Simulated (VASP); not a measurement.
# BiPt (P6_3/mmc) in VASP: single point with r2SCAN

Aim: the single point of BiPt with r2SCAN.

Everything below comes from runs of VASP 6.6.1. Logs are shortened: lines on timing, memory, paths and dates and some standing lists are left out, and cuts for length are marked.

**1. The cell of the first run**

Symmetry: P6_3/mmc, No. 194, hexagonal system. Conventional cell: a = 4.380 Å, b = 4.380 Å, c = 5.539 Å, α = 90.00°, β = 90.00°, γ = 120.00°. Within 3.8 Å of Bi (site symmetry -6m2) lie 6 Pt at 2.88 Å and 6 Bi at 3.75 Å. Within 3.7 Å of Pt (site symmetry -3m) lie 2 Pt at 2.77 Å and 6 Bi at 2.88 Å.

**2. Single point, r2SCAN**

Contents of POSCAR:

```
BiPt
1.0
    4.3800213042     -0.0000002885      0.0000000000
   -2.1900104022      3.7932098628      0.0000000000
    0.0000000000      0.0000000000      5.5393007115
Bi Pt
2 2
Direct
    0.3333333333      0.6666666667      0.2500000000
    0.6666666667      0.3333333333      0.7500000000
    0.0000000000      0.0000000000      0.5000000000
    0.0000000000      0.0000000000      0.0000000000
```

Contents of INCAR.step1:

```
SYSTEM = BiPt
  PREC = Accurate
  ENCUT = 520
  ISMEAR = 0
  SIGMA = 0.1
  LREAL = .FALSE.
  LASPH = .TRUE.
  NELM = 100
  NBANDS = 33
  GGA = PE
  ALGO = Normal
  EDIFF = 1E-4
  LWAVE = .TRUE.
  LCHARG = .FALSE.
```

Contents of INCAR.step2:

```
SYSTEM = BiPt
  PREC = Accurate
  ENCUT = 520
  EDIFF = 1E-6
  ISMEAR = 0
  SIGMA = 0.1
  LREAL = .FALSE.
  LASPH = .TRUE.
  NELM = 100
  ALGO = Normal
  ISIF = 2
  LWAVE = .FALSE.
  LCHARG = .FALSE.
  METAGGA = R2SCAN
  LMIXTAU = .TRUE.
  NBANDS = 33
  ISTART = 1
```

Contents of KPOINTS:

```
Automatic mesh
0
G
  12 12 8
  0 0 0
```

Potentials or basis: VASP PAW PBE potentials, release 64 (Bi_d, Pt).

Launch:

```
> cat potpaw_PBE.64/Bi_d/POTCAR potpaw_PBE.64/Pt/POTCAR > POTCAR
> cp INCAR.step1 INCAR
> mpirun -np 1 vasp_std > vasp.out
> cp INCAR.step2 INCAR
> mpirun -np 1 vasp_std > vasp.out
```

OUTCAR:

```text
SYSTEM = BiPt
   PREC = Accurate
   ENCUT = 520
   EDIFF = 1E-6
   ISMEAR = 0
   LREAL = .FALSE.
   LASPH = .TRUE.
   NELM = 100
   ISIF = 2
   METAGGA = R2SCAN
   ISTART = 1

 ion  position               nearest neighbor table
   1  0.333  0.667  0.250-   3 2.88   4 2.88   3 2.88   4 2.88   3 2.88   4 2.88   2 3.75   2 3.75
                             2 3.75   2 3.75   2 3.75   2 3.75
   2  0.667  0.333  0.750-   3 2.88   4 2.88   3 2.88   4 2.88   3 2.88   4 2.88   1 3.75   1 3.75
                             1 3.75   1 3.75   1 3.75   1 3.75
   3  0.000  0.000  0.500-   4 2.77   4 2.77   1 2.88   2 2.88   1 2.88   2 2.88   2 2.88   1 2.88

   4  0.000  0.000  0.000-   3 2.77   3 2.77   1 2.88   2 2.88   1 2.88   2 2.88   2 2.88   1 2.88

  LATTYP: Found a hexagonal cell.
 ALAT       =     4.3800213042
 C/A-ratio  =     1.2646743764

  Lattice vectors:

 A1 = (   4.3800213042,  -0.0000002885,   0.0000000000)
 A2 = (  -2.1900104022,   3.7932098628,   0.0000000000)
 A3 = (   0.0000000000,   0.0000000000,   5.5393007115)

Analysis of symmetry for initial positions (statically):
=====================================================================
 Subroutine PRICEL returns:
 Original cell was already a primitive cell.

 Routine SETGRP: Setting up the symmetry group for a
 hexagonal supercell.

 Subroutine GETGRP returns: Found 24 space group operations
 (whereof 12 operations were pure point group operations)
 out of a pool of 24 trial point group operations.

The static configuration has the point symmetry D_3d.
 The point group associated with its full space group is D_6h.

Analysis of symmetry for dynamics (positions and initial velocities):
=====================================================================
 Subroutine PRICEL returns:
 Original cell was already a primitive cell.

 Routine SETGRP: Setting up the symmetry group for a
 hexagonal supercell.

 Subroutine GETGRP returns: Found 24 space group operations
 (whereof 12 operations were pure point group operations)
 out of a pool of 24 trial point group operations.

The dynamic configuration has the point symmetry D_3d.
 The point group associated with its full space group is D_6h.

 Subroutine INISYM returns: Found 24 space group operations
 (whereof 12 operations are pure point group operations),
 and found     1 'primitive' translations

----------------------------------------------------------------------------------------

                                     Primitive cell

  volume of cell :      92.0318

  direct lattice vectors                    reciprocal lattice vectors
     4.380021304 -0.000000289  0.000000000     0.228309400  0.131814474  0.000000000
    -2.190010402  3.793209863  0.000000000     0.000000017  0.263628978  0.000000000
     0.000000000  0.000000000  5.539300712     0.000000000  0.000000000  0.180528202

  length of vectors
     4.380021304  4.380021304  5.539300712     0.263628978  0.263628978  0.180528202

  position of ions in fractional coordinates (direct lattice)
     0.333333333  0.666666667  0.250000000
     0.666666667  0.333333333  0.750000000
     0.000000000  0.000000000  0.500000000
     0.000000000  0.000000000  0.000000000

  ion indices of the primitive-cell ions
   primitive index   ion index
                 1           1
                 2           2
                 3           3
                 4           4

----------------------------------------------------------------------------------------

 KPOINTS: Automatic mesh

Automatic generation of k-mesh.
 Grid dimensions read from file:
 generate k-points for:   12   12    8

 Generating k-lattice:

  Cartesian coordinates                     Fractional coordinates (reciprocal lattice)
     0.019025783  0.010984539  0.000000000     0.083333333  0.000000000  0.000000000
     0.000000001  0.021969081  0.000000000     0.000000000  0.083333333  0.000000000
     0.000000000  0.000000000  0.022566025     0.000000000  0.000000000  0.125000000

  Length of vectors
     0.021969081  0.021969081  0.022566025

  Shift w.r.t. Gamma in fractional coordinates (k-lattice)
     0.000000000  0.000000000  0.000000000

 Subroutine IBZKPT returns following result:
 ===========================================

 Found     95 irreducible k-points:

 Following reciprocal coordinates:
            Coordinates               Weight
  0.000000  0.000000  0.000000      1.000000
  0.083333  0.000000  0.000000      6.000000
  0.166667 -0.000000  0.000000      6.000000
  0.250000 -0.000000  0.000000      6.000000
  0.333333  0.000000  0.000000      6.000000
  0.416667 -0.000000  0.000000      6.000000
[... 16 lines left out ...]
  0.250000 -0.000000  0.125000     12.000000
  0.333333  0.000000  0.125000     12.000000
 [... further k-points ...]
   k-points           NKPTS =     95   k-points in BZ     NKDIM =     95   number of bands    NBANDS=     33
   number of dos      NEDOS =    301   number of ions     NIONS =      4
   total plane-waves  NPLWV =  54432
   dimension x,y,z NGX =    36 NGY =   36 NGZ =   42
   dimension x,y,z NGXF=    72 NGYF=   72 NGZF=   84
   ions per type =               2   2
   NGX,Y,Z   is equivalent  to a cutoff of  13.66, 13.66, 12.61 a.u.
   NGXF,Y,Z  is equivalent  to a cutoff of  27.33, 27.33, 25.21 a.u.
 SYSTEM =  BiPt
   PREC   = accura    normal or accurate (medium, high low for compatibility)
   ISTART =      1    job   : 0-new  1-cont  2-samecut
   ICHARG =      0    charge: 1-file 2-atom 10-const
   ISPIN  =      1    spin polarized calculation?
   LNONCOLLINEAR =      F non collinear calculations
   LSORBIT =      F    spin-orbit coupling
   LASPH  =      T    aspherical Exc in radial PAW
   ENCUT  =  520.0 eV  38.22 Ry    6.18 a.u.   8.14  8.14 10.30*2*pi/ulx,y,z
   NELM   =    100;   NELMIN=  2; NELMDL=  0     # of ELM steps
   EDIFF  = 0.1E-05   stopping-criterion for ELM
   LREAL  =      F    real-space projection
   EDIFFG = 0.1E-04   stopping-criterion for IOM
   NSW    =      0    number of steps for IOM
   IBRION =     -1    ionic relax: 0-MD 1-quasi-New 2-CG
   NFREE  =      0    steps in history (QN), initial steepest desc. (CG)
   ISIF   =      2    stress and relaxation
   ISYM   =      2    0-nonsym 1-usesym 2-fastsym
   POTIM  = 0.5000    time-step for ionic-motion
   TEBEG  =    0.0;   TEEND  =   0.0 temperature during run
   PSTRESS=    0.0 pullay stress
   NELECT =      50.0000    total number of electrons
   NUPDOWN=      -1.0000    fix difference up-down
   EMIN   =  10.00;   EMAX   =-10.00  energy-range for DOS
   EFERMI =   0.00;   METHOD = LEGACY
   ISMEAR =     0;   SIGMA  =   0.10  broadening in eV -4-tet -1-fermi 0-gaus
   EFERMI_NEDOS =   21; number of points for ismear=-14 and -15
   IALGO  =     38    algorithm
   IMIX   =      4    mixing-type and parameters
     AMIX     =   0.40;   BMIX     =  1.00
     AMIX_MAG =   1.60;   BMIX_MAG =  1.00
  volume/ion in A,a.u.               =      23.01       155.27
  Fermi-wavevector in a.u.,A,eV,Ry     =   1.335833  2.524358 24.278913  1.784450
  Thomas-Fermi vector in A             =   2.464507
   LORBIT       =      0    0 simple, 1 ext, 2 COOP (PROOUT), +10 PAW based schemes
   METAGGA = R2SCAN    functional components
   LHFCALC =     F    Hartree Fock is set to
   AEXX    =    0.0000 exact exchange contribution
   IVDW    =     0    specifies the selected vdW correction
   LEPSILON=     F    determine dielectric tensor
   LRPA    =     F    only Hartree local field effects (RPA)
 non-spin polarized calculation
 Gauss-broadening in eV      SIGMA  =   0.10
  energy-cutoff  :      520.00
  volume of cell :       92.03
 maximum number of plane-waves:      2511
 NGX is ok and might be reduce to    36
   NGX = 17   NGY = 17   NGZ = 21

 number of electron      50.0000003 magnetization

 Free energy of the ion-electron system (eV)
  ---------------------------------------------------
  ext. energy  EPLUGINS =         0.00000000
  ---------------------------------------------------
  free energy    TOTEN  =      -221.11940790 eV

  energy without entropy =     -221.11169308  energy(sigma->0) =     -221.11555049

 E-fermi :   8.8464     XC(G=0): -12.1507

 val. band max:        8.8347411459   @ k =   0.3333   0.0833   0.5000
 cond. band min:       8.8526939060   @ k =   0.2500  -0.0000   0.2500
 fundamental gap:      0.0179527601
 Fermi energy:         8.8464226618

 k-point     1 :       0.0000    0.0000    0.0000
  band No.  band energies     occupation
      1     -14.9047      2.00000
      2     -14.9047      2.00000
      3     -14.8611      2.00000
      4     -14.8580      2.00000
      5     -14.8580      2.00000
      6     -14.8495      2.00000
[... 25 lines left out ...]
     32      14.8651      0.00000
     33      16.7730      0.00000

 k-point     2 :       0.0833    0.0000    0.0000
  band No.  band energies     occupation
      1     -14.9047      2.00000
      2     -14.9028      2.00000
      3     -14.8654      2.00000
      4     -14.8568      2.00000
      5     -14.8531      2.00000
      6     -14.8519      2.00000
[... 25 lines left out ...]
     32      15.1667      0.00000
     33      15.8476      0.00000

 k-point     3 :       0.1667   -0.0000    0.0000
  band No.  band energies     occupation
      1     -14.9045      2.00000
      2     -14.8983      2.00000
      3     -14.8697      2.00000
      4     -14.8582      2.00000
      5     -14.8536      2.00000
      6     -14.8458      2.00000
[... 25 lines left out ...]
     32      15.2640      0.00000
     33      15.9191      0.00000

 k-point     4 :       0.2500   -0.0000    0.0000
  band No.  band energies     occupation
      1     -14.9043      2.00000
      2     -14.8942      2.00000
      3     -14.8754      2.00000
      4     -14.8593      2.00000
      5     -14.8492      2.00000
      6     -14.8421      2.00000
[... 25 lines left out ...]
     32      15.5661      0.00000
     33      15.9909      0.00000

 k-point     5 :       0.3333    0.0000    0.0000
  band No.  band energies     occupation
      1     -14.9040      2.00000
      2     -14.8940      2.00000
      3     -14.8818      2.00000
      4     -14.8565      2.00000
      5     -14.8447      2.00000
      6     -14.8384      2.00000
[... 604 lines left out ...]
 k-point    22 :       0.1667   -0.0000    0.1250
  band No.  band energies     occupation
      1     -14.9027      2.00000
      2     -14.8977      2.00000
      3     -14.8700      2.00000
      4     -14.8571      2.00000
      5     -14.8556      2.00000
      6     -14.8454      2.00000
[... 25 lines left out ...]
     32      15.4812      0.00000
     33      15.8467      0.00000

 k-point    23 :       0.2500   -0.0000    0.1250
  band No.  band energies     occupation
      1     -14.9022      2.00000
      2     -14.8945      2.00000
      3     -14.8742      2.00000
      4     -14.8601      2.00000
      5     -14.8513      2.00000
      6     -14.8411      2.00000
[... 25 lines left out ...]
     32      15.8376      0.00000
     33      16.5584      0.00000

 k-point    24 :       0.3333    0.0000    0.1250
  band No.  band energies     occupation
      1     -14.9018      2.00000
      2     -14.8948      2.00000
      3     -14.8789      2.00000
      4     -14.8587      2.00000
      5     -14.8470      2.00000
      6     -14.8376      2.00000
[... 25 lines left out ...]
     32      15.6788      0.00000
     33      16.7437      0.00000

 [... further k-points ...]
[... 5 lines left out ...]
  --------------------------------------------------------------------------------------
  -------------------------------------------------------------------------------------
  Total        0.1243733      0.1243733      0.1209753      0.0000000      0.0000000     -0.0000000
  in kB        2.1652086      2.1652086      2.1060521      0.0000000      0.0000000     -0.0000000
  external PRESSURE =       2.1454898 kB  Pullay stress =       0.0000000 kB

 VOLUME and BASIS-vectors are now :
 -----------------------------------------------------------------------------
  energy-cutoff  :      520.00
  volume of cell :       92.03
      direct lattice vectors                 reciprocal lattice vectors
     4.380021304 -0.000000289  0.000000000     0.228309400  0.131814474  0.000000000
    -2.190010402  3.793209863  0.000000000     0.000000017  0.263628978  0.000000000
     0.000000000  0.000000000  5.539300712     0.000000000  0.000000000  0.180528202

 POSITION                                       TOTAL-FORCE (eV/Angst)
 -----------------------------------------------------------------------------------
      0.00000      2.52881      1.38483        -0.000000      0.000000      0.000000
      2.19001      1.26440      4.15448         0.000000     -0.000000      0.000000
      0.00000      0.00000      2.76965         0.000000      0.000000      0.000000
      0.00000      0.00000      0.00000         0.000000      0.000000      0.000000
 -----------------------------------------------------------------------------------
    total drift:                               -0.000000      0.000000      0.000000

  FREE ENERGIE OF THE ION-ELECTRON SYSTEM (eV)
  ---------------------------------------------------
  free  energy   TOTEN  =      -221.1194078964 eV

  energy  without entropy=     -221.1116930811  energy(sigma->0) =     -221.11555049
```

It took 8.2 min on 1 thread of Intel Xeon Platinum 8488C (Sapphire Rapids), shared host; peak memory 0.4 GiB.

What came out:

```
Free energy            : -221.1194 eV
Pressure               : 0.2 GPa
Band gap on the k mesh : zero (bands 25 and 26 overlap by 4.03 eV)
```

Caveat: the PAW data sets were made with another functional, which shifts forces and pressure a little; spin-orbit coupling is left out, which moves the levels of the heavy elements.
